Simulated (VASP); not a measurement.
# Al2Cu (Khatyrkite): Al into a neighbouring Al vacancy

How hard is this move in Al2Cu (Khatyrkite): Al into a neighbouring Al vacancy? Both ends are relaxed first, then a band of images between them. The start is a cell from a database of measured crystal structures.

Calculated with VASP 6.6.1; LDA; plane waves and PAW (Cu, Al).

This is a report of a sequence of runs, with most program output left out.

**1. The host crystal**

The structure is tetragonal, space group I4/mcm (No. 140). The conventional cell has a = 6.067 Å, b = 6.067 Å, c = 4.877 Å, α = 90.00°, β = 90.00°, γ = 90.00°. Cu has 2 Cu at 2.44 Å and 8 Al at 2.59 Å nearest. Nearest to Al lie 4 Cu at 2.59 Å and 1 Al at 2.71 Å. Farther neighbours are not listed.

**2. Relax the host**

First cell and atoms are relaxed at a raised cutoff, so that later runs start from this functional's own cell.

The input, INCAR:

```
SYSTEM = Al2Cu
PREC = Accurate
ENCUT = 390
EDIFF = 1E-06
NELM = 120
ISMEAR = 1
SIGMA = 0.15
LREAL = .FALSE.
ALGO = Normal
GGA = CA
NBANDS = 23
LASPH = .TRUE.
LORBIT = 11
LWAVE = .FALSE.
LCHARG = .FALSE.
KPAR = 3
IBRION = 2
NSW = 40
ISIF = 3
EDIFFG = -0.02
POTIM = 0.4
```

The input, POSCAR:

```
Al2Cu
1.0
   -3.0335000000      3.0335000000      2.4385000000
    3.0335000000     -3.0335000000      2.4385000000
    3.0335000000      3.0335000000     -2.4385000000
Cu Al
2 4
Direct
    0.2500000000      0.2500000000      0.0000000000
    0.7500000000      0.7500000000      0.0000000000
    0.3419000000      0.1581000000      0.5000000000
    0.8419000000      0.3419000000      0.1838000000
    0.6581000000      0.8419000000      0.5000000000
    0.1581000000      0.6581000000      0.8162000000
```

The input, KPOINTS:

```
Automatic mesh
0
Gamma
6 6 6
0 0 0
```

PAW data sets: Cu and Al (LDA family, release 64).

Launch:

```console
> mpirun -np 3 vasp_std
```

The job ended after 70 s (3 MPI ranks of AMD EPYC 7R32 (Zen 2), shared host; peak memory 0.49 GiB).

The k-mesh is coarse for a metal. The run keeps the 16 symmetry operations of its start, so it cannot find a distortion of lower symmetry.

Relaxation path:

```tsv
step	energy less that of the first step (eV)	largest force (eV/Å)	pressure (GPa)	volume (Å³)
1	0.0000	0.1173	-6.43	89.76
2	-0.1208	0.0704	0.83	83.66
3	-0.1219	0.0746	0.20	84.16
4	-0.1219	0.0758	-0.02	84.26
5	-0.1243	0.0670	0.00	84.30
6	-0.1252	0.0572	-0.05	84.34
7	-0.1258	0.0276	-0.04	84.30
8	-0.1259	0.0049	0.10	84.26
```

```tsv
conventional cell, symmetrised	before	after	change
a (Å)	6.067	5.910	-2.6 %
b (Å)	6.067	5.910	-2.6 %
c (Å)	4.877	4.826	-1.1 %
volume (Å³/atom)	14.96	14.04	-6.1 %
```

The atoms that moved most (Å, as changes of fractional coordinates times the final cell):

```tsv
atom	dx	dy	dz	length
Al4	-0.011	-0.011	0.000	0.015
Al6	0.011	0.011	0.000	0.015
Al5	-0.011	0.011	0.000	0.015
Al3	0.011	-0.011	0.000	0.015
```

The relaxed structure:

```xyz
6
Lattice="-2.9548 2.9548 2.4128 2.9548 -2.9548 2.4128 2.9548 2.9548 -2.4128" Properties=species:S:1:pos:R:3 pbc="T T T"
Cu    0.0000    0.0000    1.2064
Cu    0.0000    0.0000    3.6192
Al    0.9451    2.0097    0.0000
Al   -0.9451    2.0097    2.4128
Al    2.0097    0.9451    2.4128
Al    3.8999    0.9451    0.0000
```

This step gave:

```yaml
electronic_cycles: 64
electrons: 34
free_energy_toten: -27.36 eV
energy_at_zero_smearing: -27.36 eV
fermi_energy: 8.302 eV
labelled_metallic_from_the_levels_on_this_mesh: yes
```

The run ended after 8 ionic steps, 0.126 eV below its first step, once forces and stress met EDIFFG = -0.02.

**3. Relax the host again, on a new basis**

The volume changed by more than 5 %, so the plane waves of the start no longer fit; a second relaxation removes that error.

INCAR: that of step 2 with these lines changed.

```diff
@@ -17,3 +17,3 @@
 IBRION = 2
-NSW = 40
+NSW = 30
 ISIF = 3
```

The input, POSCAR:

```
Al2Cu
1.0
   -2.9547739159      2.9547739159      2.4127806985
    2.9547739159     -2.9547739159      2.4127806985
    2.9547739159      2.9547739159     -2.4127806985
Cu Al
2 4
Direct
    0.2500000000      0.2500000000      0.0000000000
    0.7500000000      0.7500000000      0.0000000000
    0.3400685764      0.1599314236      0.5000000000
    0.8400685764      0.3400685764      0.1801371529
    0.6599314236      0.8400685764      0.5000000000
    0.1599314236      0.6599314236      0.8198628471
```

The input, KPOINTS:

```
Automatic mesh
0
Gamma
7 7 7
0 0 0
```

Launch:

```console
> mpirun -np 3 vasp_std
```

The job ended after 60 s (3 MPI ranks; peak memory 0.49 GiB; 2.5 min of CPU time).

Step by step:

```tsv
step	energy less that of the first step (eV)	largest force (eV/Å)	pressure (GPa)	volume (Å³)
1	0.0000	0.0143	0.15	84.26
2	-0.0078	0.0445	-0.01	84.39
3	-0.0079	0.0476	-0.05	84.40
4	-0.0079	0.0482	0.01	84.40
5	-0.0082	0.0328	-0.02	84.41
6	-0.0085	0.0003	-0.09	84.44
```

```tsv
conventional cell, symmetrised	before	after	change
a (Å)	5.910	5.940	+0.5 %
b (Å)	5.910	5.940	+0.5 %
c (Å)	4.826	4.786	-0.8 %
volume (Å³/atom)	14.04	14.07	+0.2 %
```

The relaxed structure:

```cif
data_structure
_symmetry_space_group_name_H-M 'P 1'
_symmetry_Int_Tables_number 1
_cell_length_a 4.8342
_cell_length_b 4.8342
_cell_length_c 4.8342
_cell_angle_alpha 104.182
_cell_angle_beta 104.182
_cell_angle_gamma 120.663
_cell_volume 84.44
loop_
_atom_site_label
_atom_site_type_symbol
_atom_site_fract_x
_atom_site_fract_y
_atom_site_fract_z
_atom_site_occupancy
Cu1 Cu 0.25000 0.25000 0.00000 1
Cu2 Cu 0.75000 0.75000 0.00000 1
Al3 Al 0.34085 0.15915 0.50000 1
Al4 Al 0.84085 0.34085 0.18170 1
Al5 Al 0.65915 0.84085 0.50000 1
Al6 Al 0.15915 0.65915 0.81830 1
```

This step gave:

| Item | Value |
| --- | --- |
| electronic cycles | 42 |
| free energy (TOTEN) | -27.30 eV |
| energy at zero smearing | -27.30 eV |
| Fermi energy | 8.525 eV |

The run ended after 6 ionic steps, 0.008 eV below its first step, once forces and stress met EDIFFG = -0.02.

**4. Relax the start**

System of this step: Khatyrkite. The cell holds 23 atoms: 8 Cu and 15 Al. Cell: a = 5.940 Å, b = 5.940 Å, c = 9.571 Å, α = 90.0°, β = 90.0°, γ = 90.0°. It derives from Al2Cu (Khatyrkite). Nearest the centre at fractional (0.250, 0.250, 0.125): Al16 at 1.41 Å, Cu1 at 2.08 Å, Cu8 at 2.11 Å, Al12 at 2.73 Å, Al22 at 2.77 Å, Al20 at 2.77 Å, Al15 at 2.78 Å, Cu4 at 3.18 Å.

A path needs two true minima; the start is relaxed with symmetry off.

The input, INCAR:

```
SYSTEM = Al15Cu8
PREC = Normal
ENCUT = 300
EDIFF = 1E-05
NELM = 120
ISMEAR = 1
SIGMA = 0.15
LREAL = Auto
ALGO = Fast
GGA = CA
NBANDS = 89
LASPH = .TRUE.
LORBIT = 11
LWAVE = .FALSE.
LCHARG = .FALSE.
NCORE = 3
IBRION = 2
NSW = 60
ISIF = 2
EDIFFG = -0.05
POTIM = 0.4
MAXMIX = 40
ISYM = 0
```

The input, POSCAR:

```
Al15Cu8
1.0
    5.9403693556      0.0000000000      0.0000000000
    0.0000000000      5.9403693556      0.0000000000
    0.0000000000      0.0000000000      9.5713648076
Cu Al
8 15
Direct
    0.0011635108      0.0027662190      0.1256904701
   -0.0043874620      0.0030481467      0.6259327292
    0.4981921891      0.5019565050      0.3757617981
    0.5009902835      0.5000956918      0.8761423930
   -0.0024794892     -0.0005484842      0.3739925798
    0.0020161918      0.0001337362      0.8743888923
    0.4973674753      0.4991340867      0.6250170136
    0.4990721018      0.5043568463      0.1271036171
    0.1500206554      0.3344915005      0.4996348022
    0.6577271528      0.8415707110      0.2504541086
    0.6662789078      0.8371074742      0.7492109694
    0.8477290102      0.3430287349      0.2513855148
    0.8391208654      0.3353026895      0.7503499287
    0.3412184470      0.8367191775      0.4985723527
    0.3406088628      0.8376706350     -0.0002053416
    0.3411728907      0.1592683925      0.2489420701
    0.3428504465      0.1621489566      0.7506704338
    0.8380966064      0.6616119035      0.4989522079
    0.8438113717      0.6555400935      0.0019108397
    0.6590810314      0.1549443007     -0.0006559137
    0.6593307321      0.1600670132      0.4979476529
    0.1554202841      0.6598205410      0.2490246958
    0.1599414799      0.6617057268      0.7465547497
```

The input, KPOINTS:

```
Automatic mesh
0
Monkhorst-Pack
3 3 2
0 0 0
```

Launch:

```console
> mpirun -np 3 vasp_std
```

The job ended after 3.9 min (3 MPI ranks; peak memory 0.37 GiB; 9.7 min of CPU time).

This run has no spin polarisation. Its electron count is odd, so without a moment it is a metal by construction.

Relaxation path:

```tsv
step	energy less that of the first step (eV)	largest force (eV/Å)
1	0.0000	0.3889
2	-0.0437	0.3217
3	-0.0849	0.3247
4	-0.1076	0.2420
5	-0.1191	0.2187
6	-0.1370	0.1209
7	-0.1408	0.1389
8	-0.1526	0.1146
9	-0.1599	0.1003
10	-0.1617	0.1912
11	-0.1630	0.1304
12	-0.1709	0.0943
13	-0.1709	0.1222
14	-0.1755	0.0445
```

The atoms that moved most (Å):

```tsv
atom	dx	dy	dz	length
Al16	-0.120	0.117	-0.187	0.251
Al17	-0.126	0.094	0.180	0.239
Al9	0.127	-0.041	0.003	0.134
Al11	-0.077	0.051	-0.036	0.099
Cu1	-0.066	-0.070	-0.014	0.097
Cu6	-0.066	-0.051	0.013	0.084
Al18	0.062	-0.054	0.009	0.083
Cu2	0.053	-0.053	0.002	0.075
```

Final coordinates:

```xyz
23
Lattice="5.9404 0.0000 0.0000 0.0000 5.9404 0.0000 0.0000 0.0000 9.5714" Properties=species:S:1:pos:R:3 pbc="T T T"
Cu   -0.0586   -0.0532    1.1889
Cu    0.0266   -0.0349    5.9933
Cu    2.9984    2.9432    3.5784
Cu    3.0158    3.0233    8.3806
Cu    0.0259   -0.0314    3.5784
Cu   -0.0536   -0.0502    8.3823
Cu    2.9982    2.9417    5.9902
Cu    3.0161    3.0262    1.1907
Al    1.0184    1.9463    4.7848
Al    3.8794    5.0280    2.4282
Al    3.8807    5.0234    7.1350
Al    5.0140    2.0023    2.3757
Al    5.0134    2.0002    7.1915
Al    2.0588    4.9861    4.7866
Al    1.9942    5.0103    0.0004
Al    1.9068    1.0630    2.1953
Al    1.9104    1.0572    7.3652
Al    5.0403    3.8761    4.7845
Al    4.9904    3.9091   -0.0038
Al    3.8992    0.9734    0.0000
Al    3.9165    0.9077    4.7837
Al    0.9620    3.8942    2.3787
Al    0.9664    3.8940    7.1942
```

This step gave:

```
electronic cycles       : 112
electrons               : 133
free energy (TOTEN)     : -103.6018 eV
energy at zero smearing : -103.6030 eV
Fermi energy            : 7.878 eV
```

The run ended after 14 ionic steps, 0.176 eV below its first step, once the forces on the free atoms met EDIFFG = -0.05.

**5. Relax the end**

The end state is relaxed in the same way, so that both ends share their errors.

INCAR is that of step 4.

The input, POSCAR:

```
Al15Cu8
1.0
    5.9403693556      0.0000000000      0.0000000000
    0.0000000000      5.9403693556      0.0000000000
    0.0000000000      0.0000000000      9.5713648076
Cu Al
8 15
Direct
    0.0008564724      0.0041231341      0.1243782980
   -0.0027298457      0.0025326500      0.6255295933
    0.5030162538      0.4988377298      0.3719036427
    0.4996296164      0.4984989884      0.8766200904
    0.0006519219     -0.0054907334      0.3725026277
    0.0029755356      0.0022886288      0.8736621691
    0.4999964689      0.5015001544      0.6259787618
    0.5029501270      0.5008635343      0.1248018499
    0.1582770929      0.3444058875      0.4952966911
    0.6586817571      0.8409625236      0.2470216390
    0.6602690959      0.8386586900      0.7518021355
    0.8404285763      0.3431043202      0.2525468544
    0.8421406640      0.3379030464      0.7468357310
    0.3467547022      0.8404767212      0.4985611980
    0.3413371029      0.8402069766      0.0017806076
    0.1592628102      0.3408977110     -0.0014931616
    0.3424323581      0.1556677647      0.7513914200
    0.8459822027      0.6540152772      0.4948466509
    0.8429283227      0.6677268281     -0.0020914987
    0.6549377459      0.1611315181     -0.0017567434
    0.6574448973      0.1579765412      0.5011116536
    0.1577840114      0.6600841553      0.2496311221
    0.1563047474      0.6580717919      0.7480140770
```

KPOINTS is that of step 4.

Launch:

```console
> mpirun -np 3 vasp_std
```

The job ended after 4.4 min (3 MPI ranks; peak memory 0.37 GiB).

The steps of the relaxation:

```tsv
step	energy less that of the first step (eV)	largest force (eV/Å)
1	0.0000	0.5587
2	-0.0517	0.4258
3	-0.0801	0.6451
4	-0.0915	0.3522
5	-0.1157	0.2306
6	-0.1251	0.2103
7	-0.1258	0.2457
8	-0.1405	0.1660
9	-0.1503	0.1867
10	-0.1634	0.1313
11	-0.1682	0.1490
12	-0.1766	0.1003
13	-0.1766	0.1091
14	-0.1810	0.0555
15	-0.1811	0.0549
16	-0.1825	0.0232
```

The atoms that moved most (Å):

```tsv
atom	dx	dy	dz	length
Al16	0.116	-0.114	0.190	0.250
Al9	0.125	-0.136	-0.152	0.239
Al17	-0.086	0.101	-0.022	0.135
Cu1	-0.048	-0.078	0.004	0.092
Al19	0.020	-0.078	-0.025	0.084
Al11	-0.051	0.061	-0.026	0.084
Al18	0.008	-0.003	0.078	0.078
Cu3	0.043	0.054	0.014	0.070
```

Final coordinates:

```cif
data_structure
_symmetry_space_group_name_H-M 'P 1'
_symmetry_Int_Tables_number 1
_cell_length_a 5.9404
_cell_length_b 5.9404
_cell_length_c 9.5714
_cell_angle_alpha 90.000
_cell_angle_beta 90.000
_cell_angle_gamma 90.000
_cell_volume 337.75
loop_
_atom_site_label
_atom_site_type_symbol
_atom_site_fract_x
_atom_site_fract_y
_atom_site_fract_z
_atom_site_occupancy
Cu1 Cu 0.99274 0.99092 0.12482 1
Cu2 Cu 0.99510 0.00439 0.62307 1
Cu3 Cu 0.51018 0.50789 0.37335 1
Cu4 Cu 0.49654 0.50528 0.87490 1
Cu5 Cu 0.99254 0.99056 0.37337 1
Cu6 Cu 0.99523 0.00401 0.87504 1
Cu7 Cu 0.49659 0.50532 0.62321 1
Cu8 Cu 0.50934 0.50794 0.12475 1
Al9 Al 0.17938 0.32146 0.47945 1
Al10 Al 0.65878 0.84179 0.24916 1
Al11 Al 0.65167 0.84897 0.74907 1
Al12 Al 0.84460 0.33564 0.24898 1
Al13 Al 0.84046 0.34721 0.74898 1
Al14 Al 0.33825 0.84386 0.49776 1
Al15 Al 0.33831 0.84428 0.00070 1
Al16 Al 0.17875 0.32169 0.01841 1
Al17 Al 0.32791 0.17266 0.74914 1
Al18 Al 0.84731 0.65349 0.50299 1
Al19 Al 0.84631 0.65459 0.99531 1
Al20 Al 0.65714 0.16323 0.00077 1
Al21 Al 0.65653 0.16250 0.49760 1
Al22 Al 0.16497 0.65611 0.24899 1
Al23 Al 0.15367 0.66067 0.74905 1
```

Numbers from this step:

| Quantity | Value |
| --- | --- |
| electronic cycles | 129 |
| free energy (TOTEN) | -103.6027 eV |
| energy at zero smearing | -103.6039 eV |

The run ended after 16 ionic steps, 0.183 eV below its first step, once the forces on the free atoms met EDIFFG = -0.05.

(Part 1 of 2 ends here.)

[Lines on the potential files, build, host, timing and source positions are cut from VASP's logs without a mark.]

[Logs are printed without paths, hosts, clocks, repeated set-up lines and the standing remarks that a program may print on its own settings, such as how far it seeks lower states.]

[Hosts, paths, dates, database ids (printed as entryN), source tags and the programs' standing remarks are cut or masked in the printed files.]

[Runs that stopped without an error message from VASP are left out.]
